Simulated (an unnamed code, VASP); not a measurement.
**Si54C54N (start site: N_i (void)): VASP beside the unnamed code**

Aim: how closely do two programs agree when they are given the same cell, functional and k mesh? The cell is taken from a series of runs on this material, whose earlier steps may have relaxed, scaled, displaced or heated it; both programs get it as it stands.

Calculated with the unnamed code; plane waves, with VASP 6.6.1 beside it; r2SCAN.

### 1. The structure

The cell holds 109 atoms: 54 Si, 54 C and 1 N. Its edges and angles: a = 9.236 Å, b = 9.236 Å, c = 15.108 Å, α = 90.0°, β = 90.0°, γ = 120.0°. It derives from SiC (SiC (P6_3mc)). Nearest the centre at fractional (0.111, 0.222, 0.437): N109 at 1.56 Å, Si29 at 1.94 Å, Si5 at 1.94 Å, Si11 at 2.05 Å, C62 at 2.06 Å, C80 at 2.09 Å, C56 at 2.09 Å, Si2 at 2.28 Å.

### 2. The unnamed code: single point, r2SCAN

The unnamed code runs on its PAW soft_1 files.

A single point takes one fixed geometry, so differences don't come from the geometry; what else differs is listed under the comparison.

File input.yaml:

```yaml
crystal:
  checkpoint: "../q0_M1.relax.run"
  host: checkpoint
basis:
  ecutwfc: 500
  xc_grid: 2
hamiltonian:
  xc: r2scan
  pseudopotentials: { kind: paw, paw: { folder: soft_1 } }
kpoints:
  mp_grid: { grid: [2, 2, 2], shift: [0.5, 0.5, 0.5] }
magnetization:
  spin_polarized: true
  initial_magnetization: 1
  spin_locking: { lock_magnetization: hard }
scf:
  occupations: { method: fermi_dirac, width: 0.01 }
  max_iter: 60
output:
  forces: true
  eigenvalues: true
  charged_corrections:
    epsilon: [7.09, 7.09, 7.35]
    static_epsilon: [10.43, 10.43, 10.95]
    defect_position: [0.111111, 0.222222, 0.437048]
  eigenstates: { localisation: true }
  populations: true
  efg: {}
checkpoint:
  read: "../q0_M1.relax.run"
  write: "../q0_M1.point.run"
  compress: false
  write_wavefunctions: false
  write_every: 100000
```

The run is started by

```
$ dft run input.yaml --threads 4 --pin off --max-ram 15073MiB --backend cpu --events-out ev --progress --plain --runs-dir out
```

Numbers of over 12 decimals in the logs are rounded to 6 here.

Output:

```text
Warning: This run holds its total moment fixed (magnetization.spin_locking.lock_magnetization: hard) and mixes its density by anderson or broyden (scf.mixing.algorithm, typed or taken by auto). Slabs with a fixed moment have converged under broyden above another state at the same moment, at the default mixing steps and at smaller ones, and under scf.lower_state_search: standard, light or off a state that such a mixer [...]
crystal.checkpoint: the structure is that of <dir>, a `relax` run, at its step 17: its result, under r2scan at a charge of 0 e; 109 atoms read, 0 with a starting moment; crystal.structure_sha256 for this input is
Engine: dft, aarch64-unknown-linux-gnu
Pseudopotentials: kind: paw
Pseudopotential: Si, paw, valence charge 4, recommended cutoff 500 eV (meta_gga), soft_1/Si.paw
Pseudopotential: C, paw, valence charge 4, recommended cutoff 500 eV (meta_gga), soft_1/C.paw
Pseudopotential: N, paw, valence charge 5, recommended cutoff 500 eV (meta_gga), soft_1/N.paw
Functional definition: r2SCAN
  parameter k0 = 0.174
  parameter k1 = 0.065
  parameter a1 = 4.9479
  exchange = r2scan_x(k0 = k0, k1 = k1, a1 = a1)
  correlation = r2scan_c
Crystal: 109 atoms, lattice volume = 1116.095 Å³
Basis set: ecut = 500 eV, 28399 PW (Γ), exchange–correlation on 144×144×240 points (8 copies of the dense FFT grid, shifted against one another)
Bands: 328, of which v1, the nominal top of the filled ones, is band 219 counted from 1 (218 counted from 0)
Symmetry: 1 space group operations
Space group: P1 (ITA 1), of the structure as read, at distance tolerance 1.0e-4 Å
Magnetic group: BNS 1.1 (UNI 1), of the structure as read, at distance tolerance 1.0e-4 Å
k-points: 4 of 8 (time reversal used)
Non-local potential: Si, projectors of the file, l = 0: 2, l = 1: 2, l = 2: 1
Non-local potential: C, projectors of the file, l = 0: 2, l = 1: 2, l = 2: 1
Non-local potential: N, projectors of the file, l = 0: 2, l = 1: 2, l = 2: 1
PAW form: soft (Blöchl's): semilocal exchange-correlation on the pseudo side does not see the compensation charge
PAW frozen core: Si, regenerated for the run's functional (the file was generated under x = pbe(κ = 0.804, μ = 0.219515), c = pbe(β = 0.066725))
PAW frozen core: C, regenerated for the run's functional (the file was generated under x = pbe(κ = 0.804, μ = 0.219515), c = pbe(β = 0.066725))
PAW frozen core: N, regenerated for the run's functional (the file was generated under x = pbe(κ = 0.804, μ = 0.219515), c = pbe(β = 0.066725))
PAW one-centre angular grid: Si, 302 points (default); XC on 160 Gauss nodes
PAW one-centre angular grid: C, 302 points (default); XC on 219 of its mesh's 2255 points in the sphere
PAW one-centre angular grid: N, 302 points (default); XC on 160 Gauss nodes
Initial density: read from a saved state, or passed on in memory by an earlier SCF of this step, an earlier step, the calling program or the single point that the run made first
Stability of the state it starts from, as read at its close in the collinear treatment: not read, because the mixer in use, unlike msr1, does not test its closes by its own steps (another_mixer); its run was given moments
Starting moments: Σ|m| = 1 μB on 109 of 109 sites; this step starts from the density that it was given
Initial wavefunctions: pseudopotential atomic-orbital guess — the wavefunctions supplied were not used: k-point sampling differs
Functional: x = r2scan, c = r2scan; τ floored in thin density (d = 2e-4 eV/Å³)
iter 1 solved again at ethr=1.65e-5 eV; its pass at ethr=3.10e-3 eV (dr2=7.23e-2 eV) is discarded
SCF iter   1: F=—  HF=-48512.267885 eV  |F-HF|=—  |Δ(HF+E_count)|=         —  Δρ=1.50e-3 (↑1.50e-3 ↓1.50e-3)  dr2=6.91e-2  dr2_τ=1.13e-3  dr2_m=1.59e-4  M=1.000 μB ∫|m|=1.153 μB  β_m=1.20  ethr=1.65e-5  ⟨swp⟩=9.4  Hψ=19790  notcnv=0
preconditioner: auto → Resta (q_TF=auto, 2.334 Å⁻¹)  ε∞=4.3  [insulator: Δε(μ)=1.662 eV  Ē_g=12.834 eV  σ=0.010 eV  W_gap=1.00  n_scr=244 (ndim 8)  ℏωp=23.2 eV  f_vac=0.000  D(μ)=0.00/eV (n_scr^D=0)  ε∞_Penn≈4.3]
spin=Collinear: Resta preconditioning applied to the charge; magnetization (m = ρ↑ − ρ↓) channel mixes plain (no charge-response kernel on spin).
SCF iter   2: F=—  HF=-48512.270963 eV  |F-HF|=—  |Δ(HF+E_count)|=   3.08e-3  Δρ=1.08e-3 (↑1.08e-3 ↓1.08e-3)  dr2=3.29e-2  dr2_τ=1.12e-4  dr2_m=2.40e-6  M=1.000 μB ∫|m|=1.153 μB  β_m=1.20  ethr=1.58e-5  ⟨swp⟩=3.4  Hψ=3474  notcnv=0  κ⁻¹=1.0e0(r=1)
[...]
k-point 3 ↓: bands = [... 215 lower, 9.2339, 9.3791, 10.1137, 12.0619, 12.1591, 12.1966, 12.7784, 12.8234, ... 105 higher]
--- Löwdin populations: 109 sites ---
  site symbol       q [e]    m [muB]
     0     Si      2.9341    -0.0003
     1     Si      2.9229    -0.0001
     2     Si      2.9565    -0.0254
     3     Si      2.9472    -0.0001
     4     Si      2.8068     0.0029
     5     Si      2.9459    -0.0000
     6      C      4.9869     0.0000
     7      C      5.0010     0.0115
     8      C      4.9702     0.0009
     9      C      4.9694    -0.0002
    10      C      4.4747     0.7675
    11      C      4.9736    -0.0000
    12     Si      2.9293    -0.0001
    13     Si      2.9253    -0.0000
    14     Si      2.9397     0.0002
    15     Si      2.9437     0.0002
    16     Si      2.9400    -0.0004
    17     Si      2.9437    -0.0001
    18      C      4.9861    -0.0004
    19      C      4.9839     0.0004
    20      C      4.9698     0.0005
    21      C      4.9767     0.0011
    22      C      4.9883     0.0064
    23      C      4.9768     0.0003
[...]
101     Si      2.9438    -0.0000
   102      C      4.9843    -0.0000
   103      C      4.9877     0.0005
   104      C      4.9704    -0.0002
   105      C      4.9779     0.0009
   106      C      4.9583     0.0061
   107      C      4.9745     0.0000
   108      N      5.6877     0.0569
  spilling = 0.010352 (of n_electrons = 437.000000)
```

The job ended after 7.7 min (4 threads of Arm Neoverse V1, shared host; peak memory 9.3 GiB).

### 3. VASP: single point, r2SCAN

The same cell, functional, mesh and smearing now go to VASP, with its own data sets.

Lines of VASP's logs that name or quote its potential files are left out.

File INCAR:

```
SYSTEM = Si54C54N
PREC = Accurate
ENCUT = 580
EDIFF = 1E-06
NELM = 200
ISMEAR = -1
SIGMA = 0.01
LREAL = Auto
ALGO = Normal
METAGGA = R2SCAN
LASPH = .TRUE.
NBANDS = 294
ISPIN = 2
MAGMOM = -0 -0 -0 -0 0.01 -0 -0 0 -0 0 -0 -0 0 -0 0 0 -0 0 0 -0 0 0 -0 -0 -0 0 -0 0 0.01 -0 -0 0 -0 -0 0 -0 -0 0 -0 0 0 -0 0 -0 0 0 -0 0 -0 0 -0 0 0 -0 -0 0.01 -0 -0 0.25 -0 -0 0 0 0 0 0 0 0 0.02 -0 0.02 0 -0 -0 0.02 -0 0.02 0 -0 0.01 -0 0 0.01 0 0 0 -0 0 -0 -0 0 0 0 0 0 0 0 0 -0 -0 -0 0 -0 0 -0 0 0.01 0 0.04
LORBIT = 11
LWAVE = .FALSE.
LCHARG = .FALSE.
ISIF = 2
ISYM = 0
NUPDOWN = 1
GGA_COMPAT = .FALSE.
LMIXTAU = .TRUE.
```

File POSCAR:

```
Si54C54N
1.0
    9.2359949282      0.0000000000      0.0000000000
   -4.6179974641      7.9986062370      0.0000000000
    0.0000000000      0.0000000000     15.1078644027
Si C N
54 54 1
Direct
    0.1115404983      0.2217716674      0.8333988111
    0.2181757110      0.1150720917      0.3375566928
    0.2268663118      0.1062426710      0.6798383235
    0.1100139172      0.2233406686      0.1662611986
    0.9805121278      0.0022458649      0.4896303764
[... 2 atom lines left out ...]
    0.2198557350      0.4503782745      0.3290845356
    0.2224912199      0.4434093449      0.6655820565
[... 1 atom line left out ...]
    0.9968799394      0.3364772152      0.4983645791
[... 2 atom lines left out ...]
    0.2201902535      0.7814979563      0.3325468938
[... 2 atom lines left out ...]
    0.0003668052      0.6700939643      0.4983666085
[... 2 atom lines left out ...]
    0.5518002017      0.1130762216      0.3325414834
[... 2 atom lines left out ...]
    0.3453458227      0.9880614622      0.5021205053
[... 2 atom lines left out ...]
    0.5552771693      0.4488566517      0.3294982446
    0.5532720813      0.4424679286      0.6662258902
[... 1 atom line left out ...]
    0.3311052491      0.3528702177      0.4895793540
[... 5 atom lines left out ...]
    0.3320371222      0.6668004862      0.4988605695
[... 2 atom lines left out ...]
    0.8829554206      0.1134332253      0.3290895001
    0.8898558176      0.1107817720      0.6655852473
[... 1 atom line left out ...]
    0.6665585038      0.0012888952      0.4988575211
[... 2 atom lines left out ...]
    0.8864484482      0.4468206869      0.3318566368
[... 2 atom lines left out ...]
    0.6632499151      0.3329801472      0.4983589130
[... 2 atom lines left out ...]
    0.8843797779      0.7779732821      0.3295298732
    0.8907661563      0.7799587584      0.6662344032
[... 1 atom line left out ...]
    0.6660168252      0.6672876166      0.4985737457
[... 2 atom lines left out ...]
    0.9866039777      0.9977915419      0.3670936570
    0.1125753896      0.2207131178      0.7077970016
    0.2205327080      0.1127802008      0.2097082207
    0.2502796916      0.0829211377      0.5646684734
[... 2 atom lines left out ...]
    0.9976382001      0.3356669399      0.3727576531
[... 1 atom line left out ...]
    0.2199053428      0.4473455045      0.2055011941
    0.2198246393      0.4498974080      0.5409727203
[... 2 atom lines left out ...]
    0.9974284894      0.6697730804      0.3732151550
[... 2 atom lines left out ...]
    0.2207759136      0.7699161536      0.5422101738
[... 2 atom lines left out ...]
    0.3307660354      0.0025530193      0.3772572386
[... 2 atom lines left out ...]
    0.5634864477      0.1125995844      0.5422069363
[... 2 atom lines left out ...]
    0.3353918559      0.3466120756      0.3670310685
[... 2 atom lines left out ...]
    0.5476128756      0.4401522131      0.5400903104
[... 2 atom lines left out ...]
    0.3309092958      0.6704835144      0.3735234990
[... 5 atom lines left out ...]
    0.6628601523      0.0023951174      0.3735197604
[... 1 atom line left out ...]
    0.8860420821      0.1134799027      0.2055004432
    0.8834979425      0.1135486514      0.5409838738
[... 2 atom lines left out ...]
    0.6634908869      0.3358334454      0.3732072121
[... 2 atom lines left out ...]
    0.8859952002      0.4473718085      0.5406154907
[... 2 atom lines left out ...]
    0.6644656768      0.6687669720      0.3733853347
[... 2 atom lines left out ...]
    0.8932279101      0.7857451088      0.5401098769
[... 1 atom line left out ...]
    0.1884097402      0.1450192802      0.5005174150
```

File KPOINTS:

```
Points of the shifted mesh
8
Reciprocal
 0.2500000000  0.2500000000  0.2500000000 1
 0.2500000000  0.2500000000  0.7500000000 1
 0.2500000000  0.7500000000  0.2500000000 1
 0.2500000000  0.7500000000  0.7500000000 1
 0.7500000000  0.2500000000  0.2500000000 1
 0.7500000000  0.2500000000  0.7500000000 1
 0.7500000000  0.7500000000  0.2500000000 1
 0.7500000000  0.7500000000  0.7500000000 1
```

The projector-augmented-wave data sets are Si, C and N (PBE family, release 64).

The run is started by

```
$ export OMP_NUM_THREADS=4
$ mpirun -np 1 vasp_std
```

Output:

```text
[banner, memory and clock lines left out]
running    1 mpi-ranks, on    1 nodes
[...]
Offloading initialized ...    1 GPUs detected
[...]
|                                                                             |
|               ----> ADVICE to this user running VASP <----                  |
|                                                                             |
|     You enforced a specific xc type in the INCAR file but a different       |
|     [... a line on the potential file left out ...]
|     I HOPE YOU KNOW WHAT YOU ARE DOING!                                     |
|                                                                             |

 LDA part: xc-table for (None), standard interpolation
 POSCAR, INCAR and KPOINTS ok, starting setup
[...]
entering main loop
       N       E                     dE             d eps       ncg     rms          rms(c)
DAV:   1     0.126300975177E+04    0.12630E+04   -0.22106E+05  9408   0.152E+03
DAV:   2    -0.104156903923E+04   -0.23046E+04   -0.21744E+04 11480   0.259E+02
DAV:   3    -0.120963518321E+04   -0.16807E+03   -0.16612E+03 11416   0.651E+01
DAV:   4    -0.121354355223E+04   -0.39084E+01   -0.38903E+01 11384   0.107E+01
[...]
DAV:  15    -0.104858177862E+04   -0.92479E-05   -0.44995E-05 11128   0.109E-02    0.154E-02
DAV:  16    -0.104858177584E+04    0.27762E-05   -0.56002E-06 10232   0.506E-03    0.765E-03
DAV:  17    -0.104858177551E+04    0.33865E-06   -0.19455E-06  6880   0.293E-03
   1 F= -.10485818E+04 E0= -.10485818E+04  d E =-.278122E-12  mag=     0.9976
```

Hardware: 1 × NVIDIA H100 80GB HBM3 (shared with other runs) with 1 MPI rank × 4 threads of AMD EPYC 7R13 (Zen 3), shared host.

OUTCAR, selected parts (step 3):

```text
  energy  without entropy=    -1048.5817755054  energy(sigma->0) =    -1048.58177551

 magnetization (x)
# of ion       s       p       d       tot
------------------------------------------
    1       -0.000  -0.000   0.000  -0.000
    2       -0.000   0.000   0.000   0.000
    3       -0.004  -0.013   0.000  -0.017
    4       -0.000  -0.000   0.000  -0.000
    5        0.006   0.008   0.000   0.015
    6       -0.000  -0.000   0.000  -0.000
[...]
107        0.001   0.004   0.000   0.005
  108       -0.000   0.000   0.000   0.000
  109        0.001   0.051   0.000   0.053
--------------------------------------------------
tot          0.058   0.500   0.000   0.558
```

The run ends at a pressure of 1.99 GPa, with forces up to 0.25 eV/Å.

### 4. Differences

Known differences besides the potentials themselves: VASP starts from the moments at which the unnamed code ended; VASP keeps PBE cores, the unnamed code makes them for the functional; the cutoff is 500 eV in the unnamed code and 580 eV in VASP (PREC = Accurate, projectors in real space); site moments are counted in spheres of each program's own size. Total energies have different zeros and are not compared.

Compared:

| quantity | unnamed code | VASP | difference |
| --- | --- | --- | --- |
| total moment, fixed by the input (μB) | 1.00 | 1.00 | 0.00 |
| moment on C59 (μB) | 0.25 | 0.39 | -0.14 |
| moment on N109 (μB) | 0.04 | 0.05 | -0.01 |

Forces on 8 of the 109 atoms, those with the largest forces and the largest differences (eV/Å; atoms numbered as in POSCAR):

```csv
atom,"unnamed code x, y, z","VASP x, y, z"
Si5,"0.032, 0.097, -0.029","0.025, 0.113, -0.043"
Si23,"0.035, -0.025, 0.038","0.026, -0.020, 0.062"
Si29,"-0.066, -0.072, -0.026","-0.085, -0.077, -0.041"
C59,"0.043, -0.023, 0.022","0.149, -0.084, 0.128"
C67,"-0.082, 0.038, -0.039","-0.082, 0.042, -0.036"
C74,"0.079, -0.048, -0.031","0.082, -0.050, -0.023"
C104,"0.079, -0.046, -0.045","0.083, -0.049, -0.048"
N109,"-0.091, 0.045, -0.090","-0.170, 0.091, -0.163"
```

The forces differ by 12 meV/Å r.m.s., which is 27.7 % of the r.m.s. force of 0.042 eV/Å (both taken over all components).

### 5. What came out

```yaml
r_m_s_force_difference_single_point_r2scan: 12 meV/Å
```

In words: The r.m.s. force difference is 12 meV/Å (single point, r2SCAN), at about the 12 meV/Å picked in this series as the mark of a large difference. How closely two codes agree says nothing of how well the functional describes the real material.

[Lines on the potential files, build, host, timing and source positions are cut from VASP's logs without a mark.]

[Logs are printed without paths, hosts, clocks, repeated set-up lines and the standing remarks that a program may print on its own settings, such as how far it seeks lower states.]

[Hosts, paths, dates, database ids (printed as entryN), source tags and the programs' standing remarks are cut or masked in the printed files.]

[VASP runs that did not converge can be left out without a line of their own.]
